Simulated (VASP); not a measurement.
# InRh (Pm-3m) in VASP: a series of runs

Runs on InRh. Level: PBEsol. Tasks: single point, relaxation of cell and atoms.

All numbers are computed with VASP 6.6.1; they aren't measurements. Logs are shortened: lines on timing, memory, paths and dates and some standing lists are left out, and cuts for length are marked.

### Step 1. The cell of the first run

The structure is cubic, space group Pm-3m (No. 221). Conventional cell: a = 3.190 Å, b = 3.190 Å, c = 3.190 Å, α = 90.00°, β = 90.00°, γ = 90.00°. Within 3.6 Å of In (site symmetry m-3m) lie 8 Rh at 2.76 Å and 6 In at 3.19 Å. Within 3.6 Å of Rh (site symmetry m-3m) lie 8 In at 2.76 Å and 6 Rh at 3.19 Å.

### Step 2. Single point, PBEsol

File INCAR:

```
SYSTEM = InRh
ALGO = Normal
EDIFF = 1E-6
ENCUT = 520
GGA = PS
ISIF = 2
ISMEAR = -1
LASPH = .TRUE.
LCHARG = .TRUE.
LELF = .TRUE.
LREAL = .FALSE.
LVHAR = .TRUE.
LWAVE = .FALSE.
NBANDS = 21
NELM = 100
PREC = Accurate
SIGMA = 0.15
```

File KPOINTS:

```
k-points
0
G
  14 14 14
  0 0 0
```

File POSCAR:

```
InRh
1.0
    3.1902011053      0.0000000000      0.0000000000
    0.0000000000      3.1902011053      0.0000000000
    0.0000000000      0.0000000000      3.1902011053
In Rh
1 1
Direct
    0.5000000000      0.5000000000      0.5000000000
    0.0000000000      0.0000000000      0.0000000000
```

Potentials or basis: VASP PAW PBE potentials, release 64 (In_d, Rh_pv).

Started as:

```console
cat potpaw_PBE.64/In_d/POTCAR potpaw_PBE.64/Rh_pv/POTCAR > POTCAR
mpirun -np 1 vasp_std > vasp.out
```

OUTCAR:

```text
SYSTEM = InRh
   EDIFF = 1E-6
   ENCUT = 520
   GGA = PS
   ISIF = 2
   ISMEAR = -1
   LASPH = .TRUE.
   LREAL = .FALSE.
   NELM = 100
   PREC = Accurate

 ion  position               nearest neighbor table
   1  0.500  0.500  0.500-   2 2.76   2 2.76   2 2.76   2 2.76   2 2.76   2 2.76   2 2.76   2 2.76

   2  0.000  0.000  0.000-   1 2.76   1 2.76   1 2.76   1 2.76   1 2.76   1 2.76   1 2.76   1 2.76

  LATTYP: Found a simple cubic cell.
 ALAT       =     3.1902011053

  Lattice vectors:

 A1 = (   3.1902011053,   0.0000000000,   0.0000000000)
 A2 = (   0.0000000000,   3.1902011053,   0.0000000000)
 A3 = (   0.0000000000,   0.0000000000,   3.1902011053)

Analysis of symmetry for initial positions (statically):
=====================================================================
 Subroutine PRICEL returns:
 Original cell was already a primitive cell.

 Routine SETGRP: Setting up the symmetry group for a
 simple cubic supercell.

 Subroutine GETGRP returns: Found 48 space group operations
 (whereof 48 operations were pure point group operations)
 out of a pool of 48 trial point group operations.

The static configuration has the point symmetry O_h .

Analysis of symmetry for dynamics (positions and initial velocities):
=====================================================================
 Subroutine PRICEL returns:
 Original cell was already a primitive cell.

 Routine SETGRP: Setting up the symmetry group for a
 simple cubic supercell.

 Subroutine GETGRP returns: Found 48 space group operations
 (whereof 48 operations were pure point group operations)
 out of a pool of 48 trial point group operations.

The dynamic configuration has the point symmetry O_h .

 Subroutine INISYM returns: Found 48 space group operations
 (whereof 48 operations are pure point group operations),
 and found     1 'primitive' translations

----------------------------------------------------------------------------------------

                                     Primitive cell

  volume of cell :      32.4679

  direct lattice vectors                    reciprocal lattice vectors
     3.190201105  0.000000000  0.000000000     0.313459863  0.000000000  0.000000000
     0.000000000  3.190201105  0.000000000     0.000000000  0.313459863  0.000000000
     0.000000000  0.000000000  3.190201105     0.000000000  0.000000000  0.313459863

  length of vectors
     3.190201105  3.190201105  3.190201105     0.313459863  0.313459863  0.313459863

  position of ions in fractional coordinates (direct lattice)
     0.500000000  0.500000000  0.500000000
     0.000000000  0.000000000  0.000000000

  ion indices of the primitive-cell ions
   primitive index   ion index
                 1           1
                 2           2

----------------------------------------------------------------------------------------

 KPOINTS: k-points

Automatic generation of k-mesh.
 Grid dimensions read from file:
 generate k-points for:   14   14   14

 Generating k-lattice:

  Cartesian coordinates                     Fractional coordinates (reciprocal lattice)
     0.022389990  0.000000000  0.000000000     0.071428571  0.000000000  0.000000000
     0.000000000  0.022389990  0.000000000     0.000000000  0.071428571  0.000000000
     0.000000000  0.000000000  0.022389990     0.000000000  0.000000000  0.071428571

  Length of vectors
     0.022389990  0.022389990  0.022389990

  Shift w.r.t. Gamma in fractional coordinates (k-lattice)
     0.000000000  0.000000000  0.000000000

 Subroutine IBZKPT returns following result:
 ===========================================

 Found    120 irreducible k-points:

 Following reciprocal coordinates:
            Coordinates               Weight
  0.000000  0.000000  0.000000      1.000000
  0.071429  0.000000  0.000000      6.000000
  0.142857  0.000000  0.000000      6.000000
  0.214286  0.000000  0.000000      6.000000
  0.285714  0.000000  0.000000      6.000000
  0.357143  0.000000  0.000000      6.000000
[... 16 lines left out ...]
  0.285714  0.214286  0.000000     24.000000
  0.357143  0.214286  0.000000     24.000000
 [... further k-points ...]
   k-points           NKPTS =    120   k-points in BZ     NKDIM =    120   number of bands    NBANDS=     21
   number of dos      NEDOS =    301   number of ions     NIONS =      2
   total plane-waves  NPLWV =  13824
   dimension x,y,z NGX =    24 NGY =   24 NGZ =   24
   dimension x,y,z NGXF=    48 NGYF=   48 NGZF=   48
   ions per type =               1   1
   NGX,Y,Z   is equivalent  to a cutoff of  12.51, 12.51, 12.51 a.u.
   NGXF,Y,Z  is equivalent  to a cutoff of  25.01, 25.01, 25.01 a.u.
 SYSTEM =  InRh
   PREC   = accura    normal or accurate (medium, high low for compatibility)
   ISTART =      0    job   : 0-new  1-cont  2-samecut
   ICHARG =      2    charge: 1-file 2-atom 10-const
   ISPIN  =      1    spin polarized calculation?
   LNONCOLLINEAR =      F non collinear calculations
   LSORBIT =      F    spin-orbit coupling
   LASPH  =      T    aspherical Exc in radial PAW
   ENCUT  =  520.0 eV  38.22 Ry    6.18 a.u.   5.93  5.93  5.93*2*pi/ulx,y,z
   NELM   =    100;   NELMIN=  2; NELMDL= -5     # of ELM steps
   EDIFF  = 0.1E-05   stopping-criterion for ELM
   LREAL  =      F    real-space projection
   EDIFFG = 0.1E-04   stopping-criterion for IOM
   NSW    =      0    number of steps for IOM
   IBRION =     -1    ionic relax: 0-MD 1-quasi-New 2-CG
   NFREE  =      0    steps in history (QN), initial steepest desc. (CG)
   ISIF   =      2    stress and relaxation
   ISYM   =      2    0-nonsym 1-usesym 2-fastsym
   POTIM  = 0.5000    time-step for ionic-motion
   TEBEG  =    0.0;   TEEND  =   0.0 temperature during run
   PSTRESS=    0.0 pullay stress
   NELECT =      28.0000    total number of electrons
   NUPDOWN=      -1.0000    fix difference up-down
   EMIN   =  10.00;   EMAX   =-10.00  energy-range for DOS
   EFERMI =   0.00;   METHOD = LEGACY
   ISMEAR =    -1;   SIGMA  =   0.15  broadening in eV -4-tet -1-fermi 0-gaus
   EFERMI_NEDOS =   21; number of points for ismear=-14 and -15
   IALGO  =     38    algorithm
   IMIX   =      4    mixing-type and parameters
     AMIX     =   0.40;   BMIX     =  1.00
     AMIX_MAG =   1.60;   BMIX_MAG =  1.00
  volume/ion in A,a.u.               =      16.23       109.55
  Fermi-wavevector in a.u.,A,eV,Ry     =   1.558270  2.944704 33.037751  2.428206
  Thomas-Fermi vector in A             =   2.661799
   LORBIT       =      0    0 simple, 1 ext, 2 COOP (PROOUT), +10 PAW based schemes
   GGA     = PS    functional components
   LHFCALC =     F    Hartree Fock is set to
   AEXX    =    0.0000 exact exchange contribution
   IVDW    =     0    specifies the selected vdW correction
   LEPSILON=     F    determine dielectric tensor
   LRPA    =     F    only Hartree local field effects (RPA)
 non-spin polarized calculation
  energy-cutoff  :      520.00
  volume of cell :       32.47
 maximum number of plane-waves:       912
 NGX is ok and might be reduce to    24
   NGX = 11   NGY = 11   NGZ = 11

 number of electron      28.0000003 magnetization

 Free energy of the ion-electron system (eV)
  ---------------------------------------------------
  ext. energy  EPLUGINS =         0.00000000
  ---------------------------------------------------
  free energy    TOTEN  =       -12.01513497 eV

  energy without entropy =      -11.94683262  energy(sigma->0) =      -11.98098379

 E-fermi :  11.4736     XC(G=0): -12.9969

 val. band max:       11.4646379257   @ k =   0.5000   0.2857   0.0000
 cond. band min:      11.5051100556   @ k =   0.5000   0.3571   0.2143
 fundamental gap:      0.0404721299
 Fermi energy:        11.4736028863

 k-point     1 :       0.0000    0.0000    0.0000
  band No.  band energies     occupation
      1     -34.5571      2.00000
      2     -34.5571      2.00000
      3     -34.5571      2.00000
      4      -3.4009      2.00000
      5      -3.4009      2.00000
      6      -2.8832      2.00000
[... 13 lines left out ...]
     20      23.3282      0.00000
     21      27.5873      0.00000

 k-point     2 :       0.0714    0.0000    0.0000
  band No.  band energies     occupation
      1     -34.5605      2.00000
      2     -34.5568      2.00000
      3     -34.5568      2.00000
      4      -3.3967      2.00000
      5      -3.3788      2.00000
      6      -2.8895      2.00000
[... 13 lines left out ...]
     20      23.7678      0.00000
     21      27.5192      0.00000

 k-point     3 :       0.1429    0.0000    0.0000
  band No.  band energies     occupation
      1     -34.5702      2.00000
      2     -34.5561      2.00000
      3     -34.5561      2.00000
      4      -3.3852      2.00000
      5      -3.3172      2.00000
      6      -2.9069      2.00000
[... 13 lines left out ...]
     20      25.2892      0.00000
     21      27.3610      0.00000

 k-point     4 :       0.2143    0.0000    0.0000
  band No.  band energies     occupation
      1     -34.5842      2.00000
      2     -34.5552      2.00000
      3     -34.5552      2.00000
      4      -3.3683      2.00000
      5      -3.2285      2.00000
      6      -2.9318      2.00000
[... 13 lines left out ...]
     20      27.1941      0.00000
     21      27.3718      0.00000

 k-point     5 :       0.2857    0.0000    0.0000
  band No.  band energies     occupation
      1     -34.5997      2.00000
      2     -34.5541      2.00000
      3     -34.5541      2.00000
      4      -3.3496      2.00000
      5      -3.1305      2.00000
      6      -2.9594      2.00000
[... 13 lines left out ...]
     20      26.9249      0.00000
     21      26.9274      0.00000

 k-point     6 :       0.3571    0.0000    0.0000
  band No.  band energies     occupation
      1     -34.6136      2.00000
      2     -34.5531      2.00000
      3     -34.5531      2.00000
      4      -3.3326      2.00000
      5      -3.0426      2.00000
      6      -2.9841      2.00000
[... 13 lines left out ...]
     20      25.6758      0.00000
     21      25.6995      0.00000

 k-point     7 :       0.4286    0.0000    0.0000
  band No.  band energies     occupation
      1     -34.6232      2.00000
      2     -34.5524      2.00000
      3     -34.5524      2.00000
      4      -3.3208      2.00000
      5      -3.0011      2.00000
      6      -3.0011      2.00000
[... 13 lines left out ...]
     20      24.2695      0.00000
     21      24.2695      0.00000
[... 291 lines left out ...]
      1     -34.6216      2.00000
      2     -34.5649      2.00000
      3     -34.5513      2.00000
      4      -3.2713      2.00000
      5      -3.0664      2.00000
      6      -3.0121      2.00000
[... 13 lines left out ...]
     20      24.5109      0.00000
     21      25.1822      0.00000

 k-point    21 :       0.5000    0.1429    0.0000
  band No.  band energies     occupation
      1     -34.6250      2.00000
      2     -34.5646      2.00000
      3     -34.5510      2.00000
      4      -3.2676      2.00000
      5      -3.0743      2.00000
      6      -3.0186      2.00000
[... 13 lines left out ...]
     20      23.6461      0.00000
     21      25.2726      0.00000

 k-point    22 :       0.2143    0.2143    0.0000
  band No.  band energies     occupation
      1     -34.5826      2.00000
      2     -34.5809      2.00000
      3     -34.5531      2.00000
      4      -3.2825      2.00000
      5      -3.1152      2.00000
      6      -3.0177      2.00000
[... 13 lines left out ...]
     20      25.8167      0.00000
     21      27.1092      0.00000

 k-point    23 :       0.2857    0.2143    0.0000
  band No.  band energies     occupation
      1     -34.5969      2.00000
      2     -34.5803      2.00000
      3     -34.5518      2.00000
      4      -3.2587      2.00000
      5      -3.0645      2.00000
      6      -3.0254      2.00000
[... 13 lines left out ...]
     20      25.5315      0.00000
     21      27.3599      0.00000

 k-point    24 :       0.3571    0.2143    0.0000
  band No.  band energies     occupation
      1     -34.6106      2.00000
      2     -34.5791      2.00000
      3     -34.5508      2.00000
      4      -3.2422      2.00000
      5      -3.1056      2.00000
      6      -3.0050      2.00000
[... 13 lines left out ...]
     20      25.1505      0.00000
     21      26.0228      0.00000

 [... further k-points ...]
[... 5 lines left out ...]
  --------------------------------------------------------------------------------------
  -------------------------------------------------------------------------------------
  Total        0.0304789      0.0304789      0.0304789      0.0000000      0.0000000      0.0000000
  in kB        1.5040257      1.5040257      1.5040257      0.0000000      0.0000000      0.0000000
  external PRESSURE =       1.5040257 kB  Pullay stress =       0.0000000 kB

 VOLUME and BASIS-vectors are now :
 -----------------------------------------------------------------------------
  energy-cutoff  :      520.00
  volume of cell :       32.47
      direct lattice vectors                 reciprocal lattice vectors
     3.190201105  0.000000000  0.000000000     0.313459863  0.000000000  0.000000000
     0.000000000  3.190201105  0.000000000     0.000000000  0.313459863  0.000000000
     0.000000000  0.000000000  3.190201105     0.000000000  0.000000000  0.313459863

 POSITION                                       TOTAL-FORCE (eV/Angst)
 -----------------------------------------------------------------------------------
      1.59510      1.59510      1.59510         0.000000      0.000000      0.000000
      0.00000      0.00000      0.00000         0.000000      0.000000      0.000000
 -----------------------------------------------------------------------------------
    total drift:                                0.000000      0.000000     -0.000000

  FREE ENERGIE OF THE ION-ELECTRON SYSTEM (eV)
  ---------------------------------------------------
  free  energy   TOTEN  =       -12.0151349655 eV

  energy  without entropy=      -11.9468326226  energy(sigma->0) =      -11.98098379
```

Run time: 17 s. Hardware: 1 thread of Intel Xeon 6975P-C (Granite Rapids), shared host; peak memory 0.2 GiB.

Results:

| Quantity | Value |
| --- | --- |
| Free energy | -12.0151 eV |
| Pressure | 0.2 GPa |
| Band gap on the k mesh | zero (bands 14 and 15 overlap by 2.03 eV) |

Levels at points of the mesh, in eV from the Fermi level:
```tsv
k point	band 10	band 11	band 12	band 13	band 14	band 15	band 16	band 17	band 18	band 19
(0.00, 0.00, 0.00)	-3.37	-3.37	-1.18	-1.18	-1.18	4.62	4.62	4.62	11.08	11.85
(0.50, 0.00, 0.00)	-6.19	-3.39	-2.60	-2.60	-1.30	0.09	10.22	10.88	10.88	11.69
(0.50, 0.50, 0.00)	-2.98	-2.33	-2.33	-1.75	-1.75	-0.47	3.02	3.69	10.07	11.66
(0.50, 0.50, 0.50)	-4.78	-4.78	-0.41	-0.41	0.33	4.34	4.34	4.34	5.77	5.77
```

Caveat: the PAW data sets were made with another functional, which shifts forces and pressure a little; spin-orbit coupling is left out, which moves the levels of the heavy elements.

### Step 3. Relaxation of cell and atoms, PBEsol

File INCAR:

```
  PREC = Accurate
  ENCUT = 600
  EDIFF = 1E-6
  ISMEAR = -1
  SIGMA = 0.15
  LREAL = F
  LASPH = T
  NELM = 100
  ALGO = Normal
  ISIF = 3
  LWAVE = F
  LCHARG = F
  GGA = PS
  IBRION = 2
  NSW = 80
  EDIFFG = -0.001
```

File KPOINTS:

```
Automatic mesh
0
Gamma
  14 14 14
```

File POSCAR:

```
InRh
1.0
    3.1891550757      0.0000000000      0.0000000000
    0.0000000000      3.1891550757      0.0000000000
    0.0000000000      0.0000000000      3.1891550757
In Rh
1 1
Direct
    0.5000000000      0.5000000000      0.5000000000
    0.0000000000      0.0000000000      0.0000000000
```

Potentials or basis: VASP PAW PBE potentials, release 64 (In_d, Rh_pv).

Started as:

```console
cat potpaw_PBE.64/In_d/POTCAR potpaw_PBE.64/Rh_pv/POTCAR > POTCAR
mpirun -np 1 vasp_std > vasp.out
```

Run time: 58 s. Hardware: 1 thread of Intel Xeon 6975P-C (Granite Rapids), shared host; peak memory 0.23 GiB.

Results (log left out):

| Item | Value |
| --- | --- |
| Free energy | -12.0158 eV |
| Relaxed volume | 16.25 Å³/atom |
| Relaxed cell | a = 3.191 Å, b = 3.191 Å, c = 3.191 Å, α = 90.00°, β = 90.00°, γ = 90.00° |
| Space group after relaxing (to 0.1 Å) | Pm-3m (No. 221) |
| Energy gained by relaxing | 0.0 meV/atom |
| Ionic steps | 3 |
| Pressure after relaxing | 0.0 GPa |
| Band gap on the k mesh | zero (bands 14 and 15 overlap by 2.03 eV) |

Final structure:
```xyz
2
Lattice="3.1912 0.0000 0.0000 0.0000 3.1912 0.0000 0.0000 0.0000 3.1912" Properties=species:S:1:pos:R:3 pbc="T T T"
In    1.5956    1.5956    1.5956
Rh    0.0000    0.0000    0.0000
```

Levels at points of the mesh, in eV from the Fermi level:
| k point | band 11 | band 12 | band 13 | band 14 | band 15 | band 16 | band 17 | band 18 |
| --- | --- | --- | --- | --- | --- | --- | --- | --- |
| (0.00, 0.00, 0.00) | -3.36 | -1.18 | -1.18 | -1.18 | 4.62 | 4.62 | 4.62 | 11.07 |
| (0.50, 0.00, 0.00) | -3.38 | -2.60 | -2.60 | -1.30 | 0.09 | 10.22 | 10.87 | 10.87 |
| (0.50, 0.50, 0.00) | -2.33 | -2.33 | -1.74 | -1.74 | -0.47 | 3.01 | 3.69 | 10.06 |
| (0.50, 0.50, 0.50) | -4.78 | -0.41 | -0.41 | 0.33 | 4.34 | 4.34 | 4.34 | 5.76 |

Caveat: the PAW data sets were made with another functional, which shifts forces and pressure a little; spin-orbit coupling is left out, which moves the levels of the heavy elements.
